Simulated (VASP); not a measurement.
# Si (I4/mmm) in VASP: single point with PBEsol+D3(BJ)

Aim: the single point of Si with PBEsol+D3(BJ).

Program: VASP 6.6.1. These are calculated values, not measurements. Logs are shortened: lines on timing, memory, paths and dates and some standing lists are left out, and cuts for length are marked.

## (1) The cell of the first run

The structure is tetragonal, space group I4/mmm (No. 139). Conventional cell: a = 3.254 Å, b = 3.254 Å, c = 2.641 Å, α = 90.00°, β = 90.00°, γ = 90.00°. Si (site symmetry 4/mmm) has 14 Si at 2.64 to 3.25 Å within 3.5 Å.

## (2) Single point, PBEsol+D3(BJ)

INCAR reads:

```
PREC = Accurate
ENCUT = 500
EDIFF = 1E-6
ISMEAR = -1
SIGMA = 0.3
LREAL = False
LASPH = True
NELM = 120
ALGO = Normal
ISIF = 2
LWAVE = False
LCHARG = False
GGA = PS
IVDW = 12
ISYM = 0
NBANDS = 8
GGA_COMPAT = False
```

KPOINTS reads:

```
regular mesh
0
Gamma
  13 13 12
```

POSCAR reads:

```
Si
1.0
    2.6527301195     -0.0000000686     -0.0000001378
   -1.3384076623      2.2903366601     -0.0000001378
   -0.6571611091     -1.1451680875      2.3008056013
Si
1
Direct
    0.0000000000      0.0000000000      0.0000000000
```

Potentials or basis: VASP PAW PBE potentials, release 64 (Si).

Run with:

```console
$ cat potpaw_PBE.64/Si/POTCAR > POTCAR
$ mpirun -np 1 vasp_std > vasp.out
```

OUTCAR:

```text
PREC = Accurate
   ENCUT = 500
   EDIFF = 1E-6
   ISMEAR = -1
   LREAL = False
   LASPH = True
   NELM = 120
   ISIF = 2
   GGA = PS
   IVDW = 12
   ISYM = 0
 IVDW          = 12

 ion  position               nearest neighbor table
   1  0.000  0.000  0.000-

IMPORTANT INFORMATION: All symmetrisations will be switched off!
NOSYMM: (Re-)initialisation of all symmetry stuff for point group C_1.

----------------------------------------------------------------------------------------

                                     Primitive cell

  volume of cell :      13.9789

  direct lattice vectors                    reciprocal lattice vectors
     2.652730120 -0.000000069 -0.000000138     0.376970140  0.220290651  0.217315161
    -1.338407662  2.290336660 -0.000000138     0.000000023  0.436617061  0.217315161
    -0.657161109 -1.145168088  2.300805601     0.000000023  0.000000039  0.434630400

  length of vectors
     2.652730120  2.652730120  2.652730120     0.487709275  0.487709275  0.434630400

  position of ions in fractional coordinates (direct lattice)
     0.000000000  0.000000000  0.000000000

  ion indices of the primitive-cell ions
   primitive index   ion index
                 1           1

----------------------------------------------------------------------------------------

 KPOINTS: regular mesh

Automatic generation of k-mesh.
 Grid dimensions read from file:
 generate k-points for:   13   13   12

 Generating k-lattice:

  Cartesian coordinates                     Fractional coordinates (reciprocal lattice)
     0.028997703  0.016945435  0.016716551     0.076923077  0.000000000  0.000000000
     0.000000002  0.033585928  0.016716551     0.000000000  0.076923077  0.000000000
     0.000000002  0.000000003  0.036219200     0.000000000  0.000000000  0.083333333

  Length of vectors
     0.037516098  0.037516098  0.036219200

  Shift w.r.t. Gamma in fractional coordinates (k-lattice)
     0.000000000  0.000000000  0.000000000

 -----------------------------------------------------------------------------
|                                                                             |
|           W    W    AA    RRRRR   N    N  II  N    N   GGGG   !!!           |
|           W    W   A  A   R    R  NN   N  II  NN   N  G    G  !!!           |
|           W    W  A    A  R    R  N N  N  II  N N  N  G       !!!           |
|           W WW W  AAAAAA  RRRRR   N  N N  II  N  N N  G  GGG   !            |
|           WW  WW  A    A  R   R   N   NN  II  N   NN  G    G                |
|           W    W  A    A  R    R  N    N  II  N    N   GGGG   !!!           |
|                                                                             |
[... 70 lines left out ...]
   ISYM   =      0    0-nonsym 1-usesym 2-fastsym
   POTIM  = 0.5000    time-step for ionic-motion
   TEBEG  =    0.0;   TEEND  =   0.0 temperature during run
   PSTRESS=    0.0 pullay stress
   NELECT =       4.0000    total number of electrons
   NUPDOWN=      -1.0000    fix difference up-down
   EMIN   =  10.00;   EMAX   =-10.00  energy-range for DOS
   EFERMI =   0.00;   METHOD = LEGACY
   ISMEAR =    -1;   SIGMA  =   0.30  broadening in eV -4-tet -1-fermi 0-gaus
   EFERMI_NEDOS =   21; number of points for ismear=-14 and -15
   IALGO  =     38    algorithm
   IMIX   =      4    mixing-type and parameters
     AMIX     =   0.40;   BMIX     =  1.00
     AMIX_MAG =   1.60;   BMIX_MAG =  1.00
  volume/ion in A,a.u.               =      13.98        94.33
  Fermi-wavevector in a.u.,A,eV,Ry     =   1.078791  2.038620 15.834331  1.163790
  Thomas-Fermi vector in A             =   2.214739
   LORBIT       =      0    0 simple, 1 ext, 2 COOP (PROOUT), +10 PAW based schemes
   GGA     = PS    functional components
   LHFCALC =     F    Hartree Fock is set to
   AEXX    =    0.0000 exact exchange contribution
   IVDW    =    12    specifies the selected vdW correction
   LEPSILON=     F    determine dielectric tensor
   LRPA    =     F    only Hartree local field effects (RPA)
 non-spin polarized calculation
  energy-cutoff  :      500.00
  volume of cell :       13.98
 maximum number of plane-waves:       366
   NGX =  9   NGY =  9   NGZ =  9

 number of electron       3.9999999 magnetization

 Free energy of the ion-electron system (eV)
  ---------------------------------------------------
  ext. energy  EPLUGINS =         0.00000000
  ---------------------------------------------------
  free energy    TOTEN  =        -5.44924984 eV

  energy without entropy =       -5.32671573  energy(sigma->0) =       -5.38798278

 E-fermi :  10.5166     XC(G=0): -11.3751

 val. band max:       10.5088823069   @ k =  -0.3846   0.0769   0.0000
 cond. band min:      10.5192362839   @ k =  -0.2308  -0.3077   0.3333
 fundamental gap:      0.0103539769
 Fermi energy:        10.5166091981

 k-point     1 :       0.0000    0.0000    0.0000
  band No.  band energies     occupation
      1      -4.2151      2.00000
      2      20.1211      0.00000
      3      20.6873      0.00000
      4      20.6874      0.00000
      5      23.5139      0.00000
      6      24.4505      0.00000
      7      25.7883      0.00000
      8      25.7889      0.00000
[... 243 lines left out ...]
 k-point    24 :       0.2308    0.1538    0.0000
  band No.  band energies     occupation
      1      -0.1128      2.00000
      2      11.3807      0.10626
      3      13.5009      0.00010
      4      15.6114      0.00000
      5      21.1515      0.00000
      6      23.0472      0.00000
      7      25.3055      0.00000
      8      28.2364      0.00000

 [... further k-points ...]

------------------------ aborting loop because EDIFF is reached ----------------------------------------

 Edisp (eV)   -0.38736

 E8    (eV) :    -0.2453

  FORCE on cell =-STRESS in cart. coord.  units (eV):
  Direction    XX          YY          ZZ          XY          YZ          ZX
  --------------------------------------------------------------------------------------
  -------------------------------------------------------------------------------------
  Total      -0.26614    -0.28698    -0.21694    -0.01784    -0.01142    -0.00656
  in kB     -30.50288   -32.89198   -24.86490    -2.04416    -1.30933    -0.75138
  external pressure =      -29.42 kB  Pullay stress =        0.00 kB

 VOLUME and BASIS-vectors are now :
 -----------------------------------------------------------------------------
  energy-cutoff  :      500.00
  volume of cell :       13.98
      direct lattice vectors                 reciprocal lattice vectors
     2.652730120 -0.000000069 -0.000000138     0.376970140  0.220290651  0.217315161
    -1.338407662  2.290336660 -0.000000138     0.000000023  0.436617061  0.217315161
    -0.657161109 -1.145168088  2.300805601     0.000000023  0.000000039  0.434630400

 POSITION                                       TOTAL-FORCE (eV/Angst)
 -----------------------------------------------------------------------------------
      0.00000      0.00000      0.00000        -0.000000     -0.000000     -0.000000
 -----------------------------------------------------------------------------------
    total drift:                               -0.000000     -0.000000     -0.000000

  FREE ENERGIE OF THE ION-ELECTRON SYSTEM (eV)
  ---------------------------------------------------
  free  energy   TOTEN  =        -5.8366146349 eV

  energy  without entropy=       -5.7140805213  energy(sigma->0) =       -5.77534758
```

OSZICAR:

```text
N       E                     dE             d eps       ncg     rms          rms(c)
DAV:   1    -0.300609692284E+01   -0.30061E+01   -0.17708E+03 17616   0.368E+02
DAV:   2    -0.546008914405E+01   -0.24540E+01   -0.23440E+01 23872   0.299E+01
DAV:   3    -0.547329818081E+01   -0.13209E-01   -0.13198E-01 18616   0.231E+00
DAV:   4    -0.547331001012E+01   -0.11829E-04   -0.11830E-04 26464   0.745E-02
DAV:   5    -0.547331001289E+01   -0.27629E-08   -0.26715E-08 18712   0.598E-04    0.302E+00
DAV:   6    -0.545793186918E+01    0.15378E-01   -0.44226E-03 18520   0.285E-01    0.167E+00
DAV:   7    -0.544929127635E+01    0.86406E-02   -0.85986E-03 19024   0.398E-01    0.136E-01
DAV:   8    -0.544924971217E+01    0.41564E-04   -0.26387E-05 24256   0.398E-02    0.138E-02
DAV:   9    -0.544924984035E+01   -0.12818E-06   -0.21202E-07 20208   0.269E-03
   1 F= -.58366146E+01 E0= -.57753476E+01  d E =-.122534E+00
```

Run time: 81 s. Hardware: 1 thread of Intel Xeon 8259CL, shared host; peak memory 0.21 GiB.

Results:

| Item | Value |
| --- | --- |
| Free energy | -5.8366 eV |
| Pressure | -2.9 GPa |
| Band gap on the k mesh | zero (bands 2 and 3 overlap by 13.18 eV) |
| Dispersion energy per atom | -0.387 eV |

Caveat: three body term missing; so wide a smearing shifts energies and pressures; the PAW data sets were made with another functional, which shifts forces and pressure a little.
